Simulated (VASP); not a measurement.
# Sr3Hg (Pm-3m) in VASP: single point with PBEsol

Aim: the single point of Sr3Hg with PBEsol.

Program: VASP 6.6.1. These are calculated values, not measurements. Logs are shortened: lines on timing, memory, paths and dates and some standing lists are left out, and cuts for length are marked.

**1. The cell of the first run**

Symmetry: Pm-3m, No. 221, cubic system. Conventional cell: a = 5.513 Å, b = 5.513 Å, c = 5.513 Å, α = 90.00°, β = 90.00°, γ = 90.00°. Sr (site symmetry 4/mmm) has 8 Sr at 3.90 Å and 4 Hg at 3.90 Å within 5.1 Å. Hg (site symmetry m-3m) has 12 Sr at 3.90 Å within 5.1 Å.

**2. Single point, PBEsol**

Contents of POSCAR:

```
Sr3Hg
1.0
    5.5130000000      0.0000000000      0.0000000000
    0.0000000000      5.5130000000      0.0000000000
    0.0000000000      0.0000000000      5.5130000000
Sr Hg
3 1
Direct
    0.5000000000      0.5000000000      0.0000000000
    0.0000000000      0.5000000000      0.5000000000
    0.5000000000      0.0000000000      0.5000000000
    0.0000000000      0.0000000000      0.0000000000
```

Contents of INCAR.step1:

```
PREC     = Accurate       # precision mode
ENCUT    = 400            # plane-wave cutoff, eV
EDIFF    = 1E-6           # SCF threshold, eV
ISMEAR   = -1             # smearing method
SIGMA    = 0.15           # smearing width, eV
LREAL    = False          # projectors in reciprocal space
LASPH    = True           # aspherical terms in the spheres
NELM     = 120            # most SCF steps
ALGO     = Normal         # electronic algorithm
ISIF     = 2              # what is computed and relaxed
LWAVE    = False          # write WAVECAR
LCHARG   = True           # write CHGCAR
GGA      = PS             # functional
NBANDS   = 29             # bands
GGA_COMPAT= False        
NEDOS    = 2001           # points of the DOS
LORBIT   = 11             # projections on sites
```

Contents of KPOINTS.step1:

```
Automatic mesh
0
Gamma
  5 5 5
```

Contents of INCAR.step2:

```
PREC     = Accurate       # precision mode
ENCUT    = 400            # plane-wave cutoff, eV
EDIFF    = 1E-6           # SCF threshold, eV
ISMEAR   = -5             # smearing method
SIGMA    = 0.15           # smearing width, eV
LREAL    = False          # projectors in reciprocal space
LASPH    = True           # aspherical terms in the spheres
NELM     = 120            # most SCF steps
ALGO     = Normal         # electronic algorithm
ISIF     = 2              # what is computed and relaxed
LWAVE    = False          # write WAVECAR
LCHARG   = False          # write CHGCAR
GGA      = PS             # functional
LORBIT   = 11             # projections on sites
NEDOS    = 2001           # points of the DOS
ICHARG   = 11             # starting density
GGA_COMPAT= False
```

Contents of KPOINTS.step2:

```
Automatic mesh
0
Gamma
  8 8 8
```

Potentials or basis: VASP PAW PBE potentials, release 64 (Sr_sv, Hg).

Launch:

```sh
$ cat potpaw_PBE.64/Sr_sv/POTCAR potpaw_PBE.64/Hg/POTCAR > POTCAR
$ cp INCAR.step1 INCAR
$ cp KPOINTS.step1 KPOINTS
$ mpirun -np 1 vasp_std > vasp.out
$ cp INCAR.step2 INCAR
$ cp KPOINTS.step2 KPOINTS
$ mpirun -np 1 vasp_std > vasp.out
```

OUTCAR:

```text
PREC = Accurate
   ENCUT = 400
   EDIFF = 1E-6
   ISMEAR = -5
   LREAL = False
   LASPH = True
   NELM = 120
   ISIF = 2
   GGA = PS
   LORBIT = 11
   ICHARG = 11

 ion  position               nearest neighbor table
   1  0.500  0.500  0.000-   2 3.90   3 3.90   4 3.90   2 3.90   3 3.90   3 3.90   4 3.90   3 3.90
                             2 3.90   4 3.90   2 3.90   4 3.90
   2  0.000  0.500  0.500-   1 3.90   3 3.90   4 3.90   1 3.90   4 3.90   3 3.90   4 3.90   4 3.90
                             1 3.90   3 3.90   1 3.90   3 3.90
   3  0.500  0.000  0.500-   1 3.90   2 3.90   4 3.90   1 3.90   4 3.90   1 3.90   2 3.90   1 3.90
                             2 3.90   4 3.90   4 3.90   2 3.90
   4  0.000  0.000  0.000-   1 3.90   2 3.90   3 3.90   2 3.90   3 3.90   1 3.90   2 3.90   2 3.90
                             1 3.90   3 3.90   3 3.90   1 3.90

  LATTYP: Found a simple cubic cell.
 ALAT       =     5.5130000000

  Lattice vectors:

 A1 = (   5.5130000000,   0.0000000000,   0.0000000000)
 A2 = (   0.0000000000,   5.5130000000,   0.0000000000)
 A3 = (   0.0000000000,   0.0000000000,   5.5130000000)

Analysis of symmetry for initial positions (statically):
=====================================================================
 Subroutine PRICEL returns:
 Original cell was already a primitive cell.

 Routine SETGRP: Setting up the symmetry group for a
 simple cubic supercell.

 Subroutine GETGRP returns: Found 48 space group operations
 (whereof 48 operations were pure point group operations)
 out of a pool of 48 trial point group operations.

The static configuration has the point symmetry O_h .

Analysis of symmetry for dynamics (positions and initial velocities):
=====================================================================
 Subroutine PRICEL returns:
 Original cell was already a primitive cell.

 Routine SETGRP: Setting up the symmetry group for a
 simple cubic supercell.

 Subroutine GETGRP returns: Found 48 space group operations
 (whereof 48 operations were pure point group operations)
 out of a pool of 48 trial point group operations.

The dynamic configuration has the point symmetry O_h .

 Subroutine INISYM returns: Found 48 space group operations
 (whereof 48 operations are pure point group operations),
 and found     1 'primitive' translations

----------------------------------------------------------------------------------------

                                     Primitive cell

  volume of cell :     167.5575

  direct lattice vectors                    reciprocal lattice vectors
     5.513000000  0.000000000  0.000000000     0.181389443  0.000000000  0.000000000
     0.000000000  5.513000000  0.000000000     0.000000000  0.181389443  0.000000000
     0.000000000  0.000000000  5.513000000     0.000000000  0.000000000  0.181389443

  length of vectors
     5.513000000  5.513000000  5.513000000     0.181389443  0.181389443  0.181389443

  position of ions in fractional coordinates (direct lattice)
     0.500000000  0.500000000  0.000000000
     0.000000000  0.500000000  0.500000000
     0.500000000  0.000000000  0.500000000
     0.000000000  0.000000000  0.000000000

  ion indices of the primitive-cell ions
   primitive index   ion index
                 1           1
                 2           2
                 3           3
                 4           4

----------------------------------------------------------------------------------------

 KPOINTS: Automatic mesh

Automatic generation of k-mesh.
 Grid dimensions read from file:
 generate k-points for:    8    8    8

 Generating k-lattice:

  Cartesian coordinates                     Fractional coordinates (reciprocal lattice)
     0.022673680  0.000000000  0.000000000     0.125000000  0.000000000  0.000000000
     0.000000000  0.022673680  0.000000000     0.000000000  0.125000000  0.000000000
     0.000000000  0.000000000  0.022673680     0.000000000  0.000000000  0.125000000

  Length of vectors
     0.022673680  0.022673680  0.022673680

  Shift w.r.t. Gamma in fractional coordinates (k-lattice)
     0.000000000  0.000000000  0.000000000

 TETIRR: Found    250 inequivalent tetrahedra from     3072

 Subroutine IBZKPT returns following result:
 ===========================================

 Found     35 irreducible k-points:

 Following reciprocal coordinates:
            Coordinates               Weight
  0.000000  0.000000  0.000000      1.000000
  0.125000  0.000000  0.000000      6.000000
  0.250000  0.000000  0.000000      6.000000
  0.375000  0.000000  0.000000      6.000000
  0.500000  0.000000  0.000000      3.000000
  0.125000  0.125000  0.000000     12.000000
[... 16 lines left out ...]
  0.375000  0.375000  0.125000     24.000000
  0.500000  0.375000  0.125000     24.000000
 [... further k-points ...]
   k-points           NKPTS =     35   k-points in BZ     NKDIM =     35   number of bands    NBANDS=     25
   number of dos      NEDOS =   2001   number of ions     NIONS =      4
   total plane-waves  NPLWV =  46656
   dimension x,y,z NGX =    36 NGY =   36 NGZ =   36
   dimension x,y,z NGXF=    72 NGYF=   72 NGZF=   72
   ions per type =               3   1
   NGX,Y,Z   is equivalent  to a cutoff of  10.86, 10.86, 10.86 a.u.
   NGXF,Y,Z  is equivalent  to a cutoff of  21.71, 21.71, 21.71 a.u.
 SYSTEM =  unknown system
   PREC   = accura    normal or accurate (medium, high low for compatibility)
   ISTART =      0    job   : 0-new  1-cont  2-samecut
   ICHARG =     11    charge: 1-file 2-atom 10-const
   ISPIN  =      1    spin polarized calculation?
   LNONCOLLINEAR =      F non collinear calculations
   LSORBIT =      F    spin-orbit coupling
   LASPH  =      T    aspherical Exc in radial PAW
   ENCUT  =  400.0 eV  29.40 Ry    5.42 a.u.   8.99  8.99  8.99*2*pi/ulx,y,z
   NELM   =    120;   NELMIN=  2; NELMDL=  0     # of ELM steps
   EDIFF  = 0.1E-05   stopping-criterion for ELM
   LREAL  =      F    real-space projection
   EDIFFG = 0.1E-04   stopping-criterion for IOM
   NSW    =      0    number of steps for IOM
   IBRION =     -1    ionic relax: 0-MD 1-quasi-New 2-CG
   NFREE  =      0    steps in history (QN), initial steepest desc. (CG)
   ISIF   =      2    stress and relaxation
   ISYM   =      2    0-nonsym 1-usesym 2-fastsym
   POTIM  = 0.5000    time-step for ionic-motion
   TEBEG  =    0.0;   TEEND  =   0.0 temperature during run
   PSTRESS=    0.0 pullay stress
   NELECT =      42.0000    total number of electrons
   NUPDOWN=      -1.0000    fix difference up-down
   EMIN   =  10.00;   EMAX   =-10.00  energy-range for DOS
   EFERMI =   0.00;   METHOD = LEGACY
   ISMEAR =    -5;   SIGMA  =   0.15  broadening in eV -4-tet -1-fermi 0-gaus
   EFERMI_NEDOS =   21; number of points for ismear=-14 and -15
   IALGO  =     38    algorithm
   IMIX   =      4    mixing-type and parameters
     AMIX     =   0.40;   BMIX     =  1.00
     AMIX_MAG =   1.60;   BMIX_MAG =  1.00
  volume/ion in A,a.u.               =      41.89       282.68
  Fermi-wavevector in a.u.,A,eV,Ry     =   1.032214  1.950602 14.496554  1.065467
  Thomas-Fermi vector in A             =   2.166401
   LORBIT       =     11    0 simple, 1 ext, 2 COOP (PROOUT), +10 PAW based schemes
   GGA     = PS    functional components
   LHFCALC =     F    Hartree Fock is set to
   AEXX    =    0.0000 exact exchange contribution
   IVDW    =     0    specifies the selected vdW correction
   LEPSILON=     F    determine dielectric tensor
   LRPA    =     F    only Hartree local field effects (RPA)
 non-spin polarized calculation
 Fermi weights with tetrahedron method with Bloechl corrections
  energy-cutoff  :      400.00
  volume of cell :      167.56
 maximum number of plane-waves:      3112
 NGX is ok and might be reduce to    36

 number of electron      41.9999992 magnetization

 Free energy of the ion-electron system (eV)
  ---------------------------------------------------
  ext. energy  EPLUGINS =         0.00000000
  ---------------------------------------------------
  free energy    TOTEN  =        -6.52680766 eV

  energy without entropy =       -6.52680766  energy(sigma->0) =       -6.52680766

 E-fermi :   1.9845     XC(G=0):  -8.3224

 val. band max:        1.9732031537   @ k =   0.5000   0.3750   0.2500
 cond. band min:       1.8671853675   @ k =   0.5000   0.5000   0.5000
 fundamental gap:     -0.1060177862
 Fermi energy:         1.9844858349

 k-point     1 :       0.0000    0.0000    0.0000
  band No.  band energies     occupation
      1     -34.3536      2.00000
      2     -34.3063      2.00000
      3     -34.3063      2.00000
      4     -16.5186      2.00000
      5     -16.5186      2.00000
      6     -16.5186      2.00000
[... 17 lines left out ...]
     24       2.7904      0.00000
     25       3.0131      0.00000

 k-point     2 :       0.1250    0.0000    0.0000
  band No.  band energies     occupation
      1     -34.3520      2.00000
      2     -34.3079      2.00000
      3     -34.3063      2.00000
      4     -16.5117      2.00000
      5     -16.5117      2.00000
      6     -16.5081      2.00000
[... 17 lines left out ...]
     24       2.8185      0.00000
     25       3.1634      0.00000

 k-point     3 :       0.2500    0.0000    0.0000
  band No.  band energies     occupation
      1     -34.3475      2.00000
      2     -34.3123      2.00000
      3     -34.3062      2.00000
      4     -16.4932      2.00000
      5     -16.4932      2.00000
      6     -16.4774      2.00000
[... 552 lines left out ...]
 k-point    23 :       0.3750    0.3750    0.1250
  band No.  band energies     occupation
      1     -34.3310      2.00000
      2     -34.3196      2.00000
      3     -34.3151      2.00000
      4     -16.5282      2.00000
      5     -16.4632      2.00000
      6     -16.3989      2.00000
[... 17 lines left out ...]
     24       3.0903      0.00000
     25       3.1400      0.00000

 k-point    24 :       0.5000    0.3750    0.1250
  band No.  band energies     occupation
      1     -34.3275      2.00000
      2     -34.3219      2.00000
      3     -34.3163      2.00000
      4     -16.5274      2.00000
      5     -16.4773      2.00000
      6     -16.3990      2.00000
[... 17 lines left out ...]
     24       3.0218      0.00000
     25       3.1286      0.00000

 [... further k-points ...]
[... 5 lines left out ...]
  --------------------------------------------------------------------------------------
  -------------------------------------------------------------------------------------
  Total       -1.4327057     -1.4327057     -1.4327057      0.0000000      0.0000000     -0.0000000
  in kB      -13.6994649    -13.6994649    -13.6994649      0.0000000      0.0000000     -0.0000000
  external PRESSURE =     -13.6994649 kB  Pullay stress =       0.0000000 kB

 VOLUME and BASIS-vectors are now :
 -----------------------------------------------------------------------------
  energy-cutoff  :      400.00
  volume of cell :      167.56
      direct lattice vectors                 reciprocal lattice vectors
     5.513000000  0.000000000  0.000000000     0.181389443  0.000000000  0.000000000
     0.000000000  5.513000000  0.000000000     0.000000000  0.181389443  0.000000000
     0.000000000  0.000000000  5.513000000     0.000000000  0.000000000  0.181389443

 POSITION                                       TOTAL-FORCE (eV/Angst)
 -----------------------------------------------------------------------------------
      2.75650      2.75650      0.00000         0.000000      0.000000      0.000000
      0.00000      2.75650      2.75650         0.000000      0.000000      0.000000
      2.75650      0.00000      2.75650         0.000000      0.000000      0.000000
      0.00000      0.00000      0.00000         0.000000      0.000000      0.000000
 -----------------------------------------------------------------------------------
    total drift:                                0.000000      0.000000      0.000000

  FREE ENERGIE OF THE ION-ELECTRON SYSTEM (eV)
  ---------------------------------------------------
  free  energy   TOTEN  =        -6.5268076568 eV

  energy  without entropy=       -6.5268076568  energy(sigma->0) =       -6.52680766

 total charge

# of ion       s       p       d       tot
------------------------------------------
    1        2.060   5.689   0.166   7.915
    2        2.060   5.689   0.166   7.915
    3        2.060   5.689   0.166   7.915
    4        0.862   0.265   9.261  10.389
--------------------------------------------------
tot          7.043  17.332   9.760  34.135
```

Run time: 66 s. Hardware: 1 thread of Intel Xeon 8259CL, shared host; peak memory 0.25 GiB.

Results:

- Valence electrons inside the program's atomic spheres: Sr 7.92; Hg 10.39

Levels at points of the mesh, in eV from the Fermi level:
```csv
k point,band 19,band 20,band 21,band 22,band 23,band 24
"(0.00, 0.00, 0.00)",-1.90,0.29,0.29,0.80,0.80,0.81
"(0.50, 0.00, 0.00)",-2.64,-0.34,0.23,0.23,1.06,1.34
"(0.50, 0.50, 0.00)",-1.55,-1.55,-0.83,0.18,1.02,1.25
"(0.50, 0.50, 0.50)",-0.58,-0.58,-0.58,-0.12,-0.12,-0.12
```

Caveat: the PAW data sets were made with another functional, which shifts forces and pressure a little; spin-orbit coupling is left out, which moves the levels of the heavy elements.
